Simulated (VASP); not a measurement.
# Na4Ti3O8 (C2/m) in VASP: electric field gradients with r2SCAN

Aim: the electric field gradients of Na4Ti3O8 with r2SCAN.

All numbers are computed with VASP 6.6.1; they aren't measurements. Logs are shortened: lines on timing, memory, paths and dates and some standing lists are left out, and cuts for length are marked.

## Step 1: The cell of the first run

Symmetry: C2/m, No. 12, monoclinic system. The conventional cell has a = 10.563 Å, b = 6.160 Å, c = 6.541 Å, α = 90.00°, β = 123.28°, γ = 90.00°. Na (site symmetry 2/m) has 6 O at 2.29 to 2.34 Å within 3.0 Å. Na (site symmetry -1) has 6 O at 2.42 to 2.52 Å and 4 Na at 3.06 to 3.08 Å within 3.2 Å. Na (site symmetry 2/m) has 6 O at 2.20 to 2.22 Å within 2.9 Å. Ti (site symmetry -1) has 6 O at 1.97 to 2.09 Å within 2.6 Å. Ti (site symmetry 2/m) has 6 O at 1.96 to 2.06 Å within 2.6 Å. Within 2.7 Å of O (site symmetry m) lie 3 Ti at 2.06 to 2.09 Å and 2 Na at 2.42 Å and 3 O at 2.64 to 2.69 Å. O (site symmetry m) has 2 Ti at 2.00 Å and 4 Na at 2.20 to 2.52 Å and 1 O at 2.69 Å within 2.7 Å. Within 2.6 Å of O (site symmetry 1) lie 2 Ti at 1.96 to 1.97 Å and 3 Na at 2.22 to 2.50 Å.

## Step 2: Electric field gradients, r2SCAN

Contents of POSCAR:

```
Na4Ti3O8
1.0
    5.2813300000     -3.0799580000      0.0000000000
    5.2813300000      3.0799580000      0.0000000000
   -3.5887020000      0.0000000000      5.4682000000
Na Ti O
4 3 8
Direct
    0.0000000000      0.0000000000      0.0000000000
    0.0000000000      0.5000000000      0.0000000000
    0.5000000000      0.0000000000      0.0000000000
    0.5000000000      0.5000000000      0.5000000000
    0.0000000000      0.5000000000      0.5000000000
    0.5000000000      0.0000000000      0.5000000000
    0.0000000000      0.0000000000      0.5000000000
    0.7663170000      0.7663170000      0.2997540000
    0.2517710000      0.2517710000      0.3064650000
    0.7504400000      0.1929280000      0.6874390000
    0.1929280000      0.7504400000      0.6874390000
    0.2495600000      0.8070720000      0.3125610000
    0.8070720000      0.2495600000      0.3125610000
    0.7482290000      0.7482290000      0.6935350000
    0.2336830000      0.2336830000      0.7002460000
```

Contents of INCAR.step1:

```
SYSTEM = Na4Ti3O8
PREC     = Accurate       ! precision mode
ENCUT    = 520            ! plane-wave cutoff, eV
ISMEAR   = -1             ! smearing method
SIGMA    = 0.02           ! smearing width, eV
LREAL    = Auto         
LASPH    = .True.         ! aspherical terms in the spheres
NELM     = 100            ! most SCF steps
NBANDS   = 69             ! bands
GGA      = PE             ! functional
ALGO     = Normal         ! electronic algorithm
EDIFF    = 1E-4           ! SCF threshold, eV
LWAVE    = .True.         ! write WAVECAR
LCHARG   = .False.        ! write CHGCAR
```

Contents of INCAR.step2:

```
SYSTEM = Na4Ti3O8
PREC     = Accurate       ! precision mode
ENCUT    = 520            ! plane-wave cutoff, eV
EDIFF    = 1E-8           ! SCF threshold, eV
ISMEAR   = -1             ! smearing method
SIGMA    = 0.02           ! smearing width, eV
LREAL    = Auto         
LASPH    = .True.         ! aspherical terms in the spheres
NELM     = 100            ! most SCF steps
ALGO     = Normal         ! electronic algorithm
ISIF     = 2              ! what is computed and relaxed
LWAVE    = .False.        ! write WAVECAR
LCHARG   = .False.        ! write CHGCAR
METAGGA  = R2SCAN         ! meta-GGA
LMIXTAU  = .True.       
LEFG     = .True.       
NBANDS   = 69             ! bands
ISTART   = 1
```

Contents of KPOINTS:

```
Automatic mesh
0
Gamma
  4 4 4
  0 0 0
```

Potentials or basis: VASP PAW PBE potentials, release 64 (Na_pv, Ti_sv, O).

The run is started by

```
cat potpaw_PBE.64/Na_pv/POTCAR potpaw_PBE.64/Ti_sv/POTCAR potpaw_PBE.64/O/POTCAR > POTCAR
cp INCAR.step1 INCAR
mpirun -np 1 vasp_std > vasp.out
cp INCAR.step2 INCAR
mpirun -np 1 vasp_std > vasp.out
```

OUTCAR:

```text
SYSTEM = Na4Ti3O8
   PREC = Accurate
   ENCUT = 520
   EDIFF = 1E-8
   ISMEAR = -1
   LREAL = Auto
   LASPH = .True.
   NELM = 100
   ISIF = 2
   METAGGA = R2SCAN
   ISTART = 1

 ion  position               nearest neighbor table
   1  0.000  0.000  0.000-   9 2.29  14 2.29  11 2.34  12 2.34  13 2.34  10 2.34
   2  0.000  0.500  0.000-
   3  0.500  0.000  0.000-
   4  0.500  0.500  0.500-   9 2.20  14 2.20  11 2.22  12 2.22  13 2.22  10 2.22
   5  0.000  0.500  0.500-  11 1.97  13 1.97   9 2.00  14 2.00   8 2.09  15 2.09
   6  0.500  0.000  0.500-  10 1.97  12 1.97   9 2.00  14 2.00   8 2.09  15 2.09
   7  0.000  0.000  0.500-  10 1.96  11 1.96  12 1.96  13 1.96   8 2.06  15 2.06
   8  0.766  0.766  0.300-   7 2.06   6 2.09   5 2.09
   9  0.252  0.252  0.306-   5 2.00   6 2.00   4 2.20   1 2.29
  10  0.750  0.193  0.687-   7 1.96   6 1.97   4 2.22   1 2.34
  11  0.193  0.750  0.687-   7 1.96   5 1.97   4 2.22   1 2.34
  12  0.250  0.807  0.313-   7 1.96   6 1.97   4 2.22   1 2.34
  13  0.807  0.250  0.313-   7 1.96   5 1.97   4 2.22   1 2.34
  14  0.748  0.748  0.694-   5 2.00   6 2.00   4 2.20   1 2.29
  15  0.234  0.234  0.700-   7 2.06   6 2.09   5 2.09

  LATTYP: Found a base centered monoclinic cell.
 ALAT       =    10.5626600000
 B/A-ratio  =     0.5831784797
 C/A-ratio  =     0.6192229663
 COS(beta)  =    -0.5486773605

  Lattice vectors:

 A1 = (   5.2813300000,  -3.0799580000,   0.0000000000)
 A2 = (   5.2813300000,   3.0799580000,   0.0000000000)
 A3 = (  -3.5887020000,   0.0000000000,   5.4682000000)

Analysis of symmetry for initial positions (statically):
=====================================================================
 Subroutine PRICEL returns:
 Original cell was already a primitive cell.

 Routine SETGRP: Setting up the symmetry group for a
 base centered monoclinic supercell.

 Subroutine GETGRP returns: Found  4 space group operations
 (whereof  4 operations were pure point group operations)
 out of a pool of  4 trial point group operations.

The static configuration has the point symmetry C_2h.

Analysis of symmetry for dynamics (positions and initial velocities):
=====================================================================
 Subroutine PRICEL returns:
 Original cell was already a primitive cell.

 Routine SETGRP: Setting up the symmetry group for a
 base centered monoclinic supercell.

 Subroutine GETGRP returns: Found  4 space group operations
 (whereof  4 operations were pure point group operations)
 out of a pool of  4 trial point group operations.

The dynamic configuration has the point symmetry C_2h.

 Subroutine INISYM returns: Found  4 space group operations
 (whereof  4 operations are pure point group operations),
 and found     1 'primitive' translations

----------------------------------------------------------------------------------------

                                     Primitive cell

  volume of cell :     177.8945

  direct lattice vectors                    reciprocal lattice vectors
     5.281330000 -3.079958000  0.000000000     0.094673122 -0.162339876  0.062132625
     5.281330000  3.079958000  0.000000000     0.094673122  0.162339876  0.062132625
    -3.588702000  0.000000000  5.468200000     0.000000000  0.000000000  0.182875535

  length of vectors
     6.113803060  6.113803060  6.540641657     0.197933571  0.197933571  0.182875535

  position of ions in fractional coordinates (direct lattice)
     0.000000000  0.000000000  0.000000000
     1.000000000  0.500000000  0.000000000
     0.500000000  1.000000000  0.000000000
     0.500000000  0.500000000  0.500000000
     1.000000000  0.500000000  0.500000000
     0.500000000  1.000000000  0.500000000
     0.000000000  0.000000000  0.500000000
     0.766317000  0.766317000  0.299754000
     0.251771000  0.251771000  0.306465000
     0.750440000  0.192928000  0.687439000
     0.192928000  0.750440000  0.687439000
     0.249560000  0.807072000  0.312561000
     0.807072000  0.249560000  0.312561000
     0.748229000  0.748229000  0.693535000
     0.233683000  0.233683000  0.700246000

  ion indices of the primitive-cell ions
   primitive index   ion index
[... 112 lines left out ...]
   LHFCALC =     F    Hartree Fock is set to
   AEXX    =    0.0000 exact exchange contribution
   IVDW    =     0    specifies the selected vdW correction
   LEPSILON=     F    determine dielectric tensor
   LRPA    =     F    only Hartree local field effects (RPA)
 non-spin polarized calculation
  energy-cutoff  :      520.00
  volume of cell :      177.89
 maximum number of plane-waves:      4808
 NGX is ok and might be reduce to    48
   NGX = 23   NGY = 23   NGZ = 25

 number of electron     111.9999990 magnetization

 Free energy of the ion-electron system (eV)
  ---------------------------------------------------
  ext. energy  EPLUGINS =         0.00000000
  ---------------------------------------------------
  free energy    TOTEN  =      -142.30508953 eV

  energy without entropy =     -142.30508953  energy(sigma->0) =     -142.30508953

 E-fermi :   2.5872     XC(G=0): -10.8392

 val. band max:        2.0341136688   @ k =   0.0000   0.0000   0.0000
 cond. band min:       4.6767582732   @ k =   0.0000   0.0000   0.0000
 fundamental gap:      2.6426446044
 Fermi energy:         2.5871998381

 k-point     1 :       0.0000    0.0000    0.0000
  band No.  band energies     occupation
      1     -56.7608      2.00000
      2     -56.7363      2.00000
      3     -56.4373      2.00000
      4     -32.1370      2.00000
      5     -32.0137      2.00000
      6     -31.9663      2.00000
[... 1693 lines left out ...]
     67       7.8342      0.00000
     68       7.8929      0.00000
 [bands above 68 left out]

------------------------ aborting loop because EDIFF is reached ----------------------------------------

  FORCE on cell =-STRESS in cart. coord.  units (eV):
  Direction    XX          YY          ZZ          XY          YZ          ZX
  --------------------------------------------------------------------------------------
  -------------------------------------------------------------------------------------
  Total       -4.9875756     -4.8020565     -4.4031993      0.0000000      0.0000000     -0.0407976
  in kB      -44.9197770    -43.2489292    -39.6566881      0.0000000      0.0000000     -0.3674367
  external PRESSURE =     -42.6084648 kB  Pullay stress =       0.0000000 kB

 VOLUME and BASIS-vectors are now :
 -----------------------------------------------------------------------------
  energy-cutoff  :      520.00
  volume of cell :      177.89
      direct lattice vectors                 reciprocal lattice vectors
     5.281330000 -3.079958000  0.000000000     0.094673122 -0.162339876  0.062132625
     5.281330000  3.079958000  0.000000000     0.094673122  0.162339876  0.062132625
    -3.588702000  0.000000000  5.468200000     0.000000000  0.000000000  0.182875535

 POSITION                                       TOTAL-FORCE (eV/Angst)
 -----------------------------------------------------------------------------------
      0.00000      0.00000      0.00000         0.000000     -0.000000      0.000000
      2.64066      1.53998      0.00000         0.000000      0.000000      0.000000
      2.64066     -1.53998      0.00000         0.000000      0.000000      0.000000
      3.48698      0.00000      2.73410         0.000000      0.000000      0.000000
      0.84631      1.53998      2.73410         0.000000      0.000000      0.000000
      0.84631     -1.53998      2.73410         0.000000     -0.000000      0.000000
     -1.79435      0.00000      2.73410         0.000000     -0.000000      0.000000
      7.01862      0.00000      1.63911         0.076468      0.000000      0.206027
      1.55956      0.00000      1.67581        -0.046701      0.000000      0.188080
      2.51522     -1.71711      3.75905         0.014432     -0.086559     -0.230779
      2.51522      1.71711      3.75905         0.014432      0.086559     -0.230779
      4.45873      1.71711      1.70915        -0.014432      0.086559      0.230779
      4.45873     -1.71711      1.70915        -0.014432     -0.086559      0.230779
      5.41440      0.00000      3.79239         0.046701      0.000000     -0.188080
     -0.04466      0.00000      3.82909        -0.076468      0.000000     -0.206027
 -----------------------------------------------------------------------------------
    total drift:                               -0.000000      0.000000      0.000000

  FREE ENERGIE OF THE ION-ELECTRON SYSTEM (eV)
  ---------------------------------------------------
  free  energy   TOTEN  =      -142.3050895293 eV

  energy  without entropy=     -142.3050895293  energy(sigma->0) =     -142.30508953

 Electric field gradients (V/A^2)
---------------------------------------------------------------------
 ion       V_xx      V_yy      V_zz      V_xy      V_xz      V_yz
---------------------------------------------------------------------
   1      10.487     8.240   -18.727    -0.000    -2.522     0.000
   2       1.713     6.348    -8.060     2.668     0.730    -2.898
   3       1.713     6.348    -8.060    -2.668     0.730     2.898
   4      -5.828    -4.056     9.884    -0.000    -1.124     0.000
   5     -25.924     1.861    24.063     2.265   -34.095   -39.328
   6     -25.924     1.861    24.063    -2.265   -34.095    39.328
   7      -4.131   -22.254    26.386    -0.000    50.892     0.000
   8       5.146    13.668   -18.814    -0.000    -9.606    -0.000
   9     -36.150    25.737    10.413     0.000   -26.049    -0.000
  10       8.704   -19.072    10.367   -19.353    13.112    10.581
  11       8.704   -19.072    10.367    19.353    13.112   -10.581
  12       8.704   -19.072    10.367   -19.353    13.112    10.581
  13       8.704   -19.072    10.367    19.353    13.112   -10.581
  14     -36.150    25.737    10.413     0.000   -26.049     0.000
  15       5.146    13.668   -18.814     0.000    -9.606    -0.000
---------------------------------------------------------------------

 Electric field gradients after diagonalization (V/A^2)
 (convention: |V_zz| > |V_xx| > |V_yy|)
----------------------------------------------------------------------
 ion       V_xx      V_yy      V_zz     asymmetry (V_yy - V_xx)/ V_zz
----------------------------------------------------------------------
   1      10.704     8.240   -18.943       0.130
   2       7.916     0.854    -8.770       0.805
   3       7.916     0.854    -8.770       0.805
   4      -5.908    -4.056     9.964       0.186
   5     -49.844   -13.526    63.371       0.573
   6     -49.844   -13.526    63.371       0.573
   7     -42.003   -22.254    64.257       0.307
   8      13.668     8.521   -22.189       0.232
   9      25.737    22.068   -47.805       0.077
  10      23.837    10.571   -34.408       0.386
  11      23.837    10.571   -34.408       0.386
  12      23.837    10.571   -34.408       0.386
  13      23.837    10.571   -34.408       0.386
  14      25.737    22.068   -47.805       0.077
  15      13.668     8.521   -22.189       0.232
----------------------------------------------------------------------

           NMR quadrupolar parameters

 Cq : quadrupolar parameter    Cq=e*Q*V_zz/h
 eta: asymmetry parameters     (V_yy - V_xx)/ V_zz
 Q  : nuclear electric quadrupole moment in mb (millibarn)
----------------------------------------------------------------------
 ion       Cq(MHz)       eta       Q (mb)
----------------------------------------------------------------------
   1      -0.046       0.130       1.000
   2      -0.021       0.805       1.000
   3      -0.021       0.805       1.000
   4       0.024       0.186       1.000
   5       0.153       0.573       1.000
   6       0.153       0.573       1.000
   7       0.155       0.307       1.000
   8      -0.054       0.232       1.000
   9      -0.116       0.077       1.000
  10      -0.083       0.386       1.000
  11      -0.083       0.386       1.000
  12      -0.083       0.386       1.000
  13      -0.083       0.386       1.000
  14      -0.116       0.077       1.000
  15      -0.054       0.232       1.000
----------------------------------------------------------------------
```

Wall time 21 min (1 thread of Intel Xeon 6975P-C (Granite Rapids), shared host); peak memory 0.47 GiB.

What came out:

| Property | Result |
| --- | --- |
| Free energy | -142.3051 eV |
| Pressure | -4.3 GPa |
| Largest force | 0.247 eV/Å |
| Band gap on the k mesh | 2.64 eV, direct |

Forces on the atoms (eV/Å):
```
Na   0.000  0.000  0.000
Na   0.000  0.000  0.000
Na   0.000  0.000  0.000
Na   0.000  0.000  0.000
Ti   0.000  0.000  0.000
Ti   0.000  0.000  0.000
Ti   0.000  0.000  0.000
O    0.076  0.000  0.206
O   -0.047  0.000  0.188
O    0.014 -0.087 -0.231
O    0.014  0.087 -0.231
O   -0.014  0.087  0.231
O   -0.014 -0.087  0.231
O    0.047  0.000 -0.188
O   -0.076  0.000 -0.206
```

Electric field gradients, principal values (V/Å²):
```
atom    least   middle  greatest (by size)
1 Na    8.240   10.704             -18.943
2 Na    0.854    7.916              -8.770
3 Na    0.854    7.916              -8.770
4 Na   -4.056   -5.908               9.964
5 Ti  -13.526  -49.844              63.371
6 Ti  -13.526  -49.844              63.371
7 Ti  -22.254  -42.003              64.257
 8 O    8.521   13.668             -22.189
 9 O   22.068   25.737             -47.805
10 O   10.571   23.837             -34.408
11 O   10.571   23.837             -34.408
12 O   10.571   23.837             -34.408
13 O   10.571   23.837             -34.408
14 O   22.068   25.737             -47.805
15 O    8.521   13.668             -22.189
```

Caveat: without QUAD_EFG the Cq values of the log hold for a quadrupole moment of 1 mb, not for the nuclei; the PAW data sets were made with another functional, which shifts forces and pressure a little. r2SCAN opens gaps a little over a GGA but as a rule still falls short of measured ones.
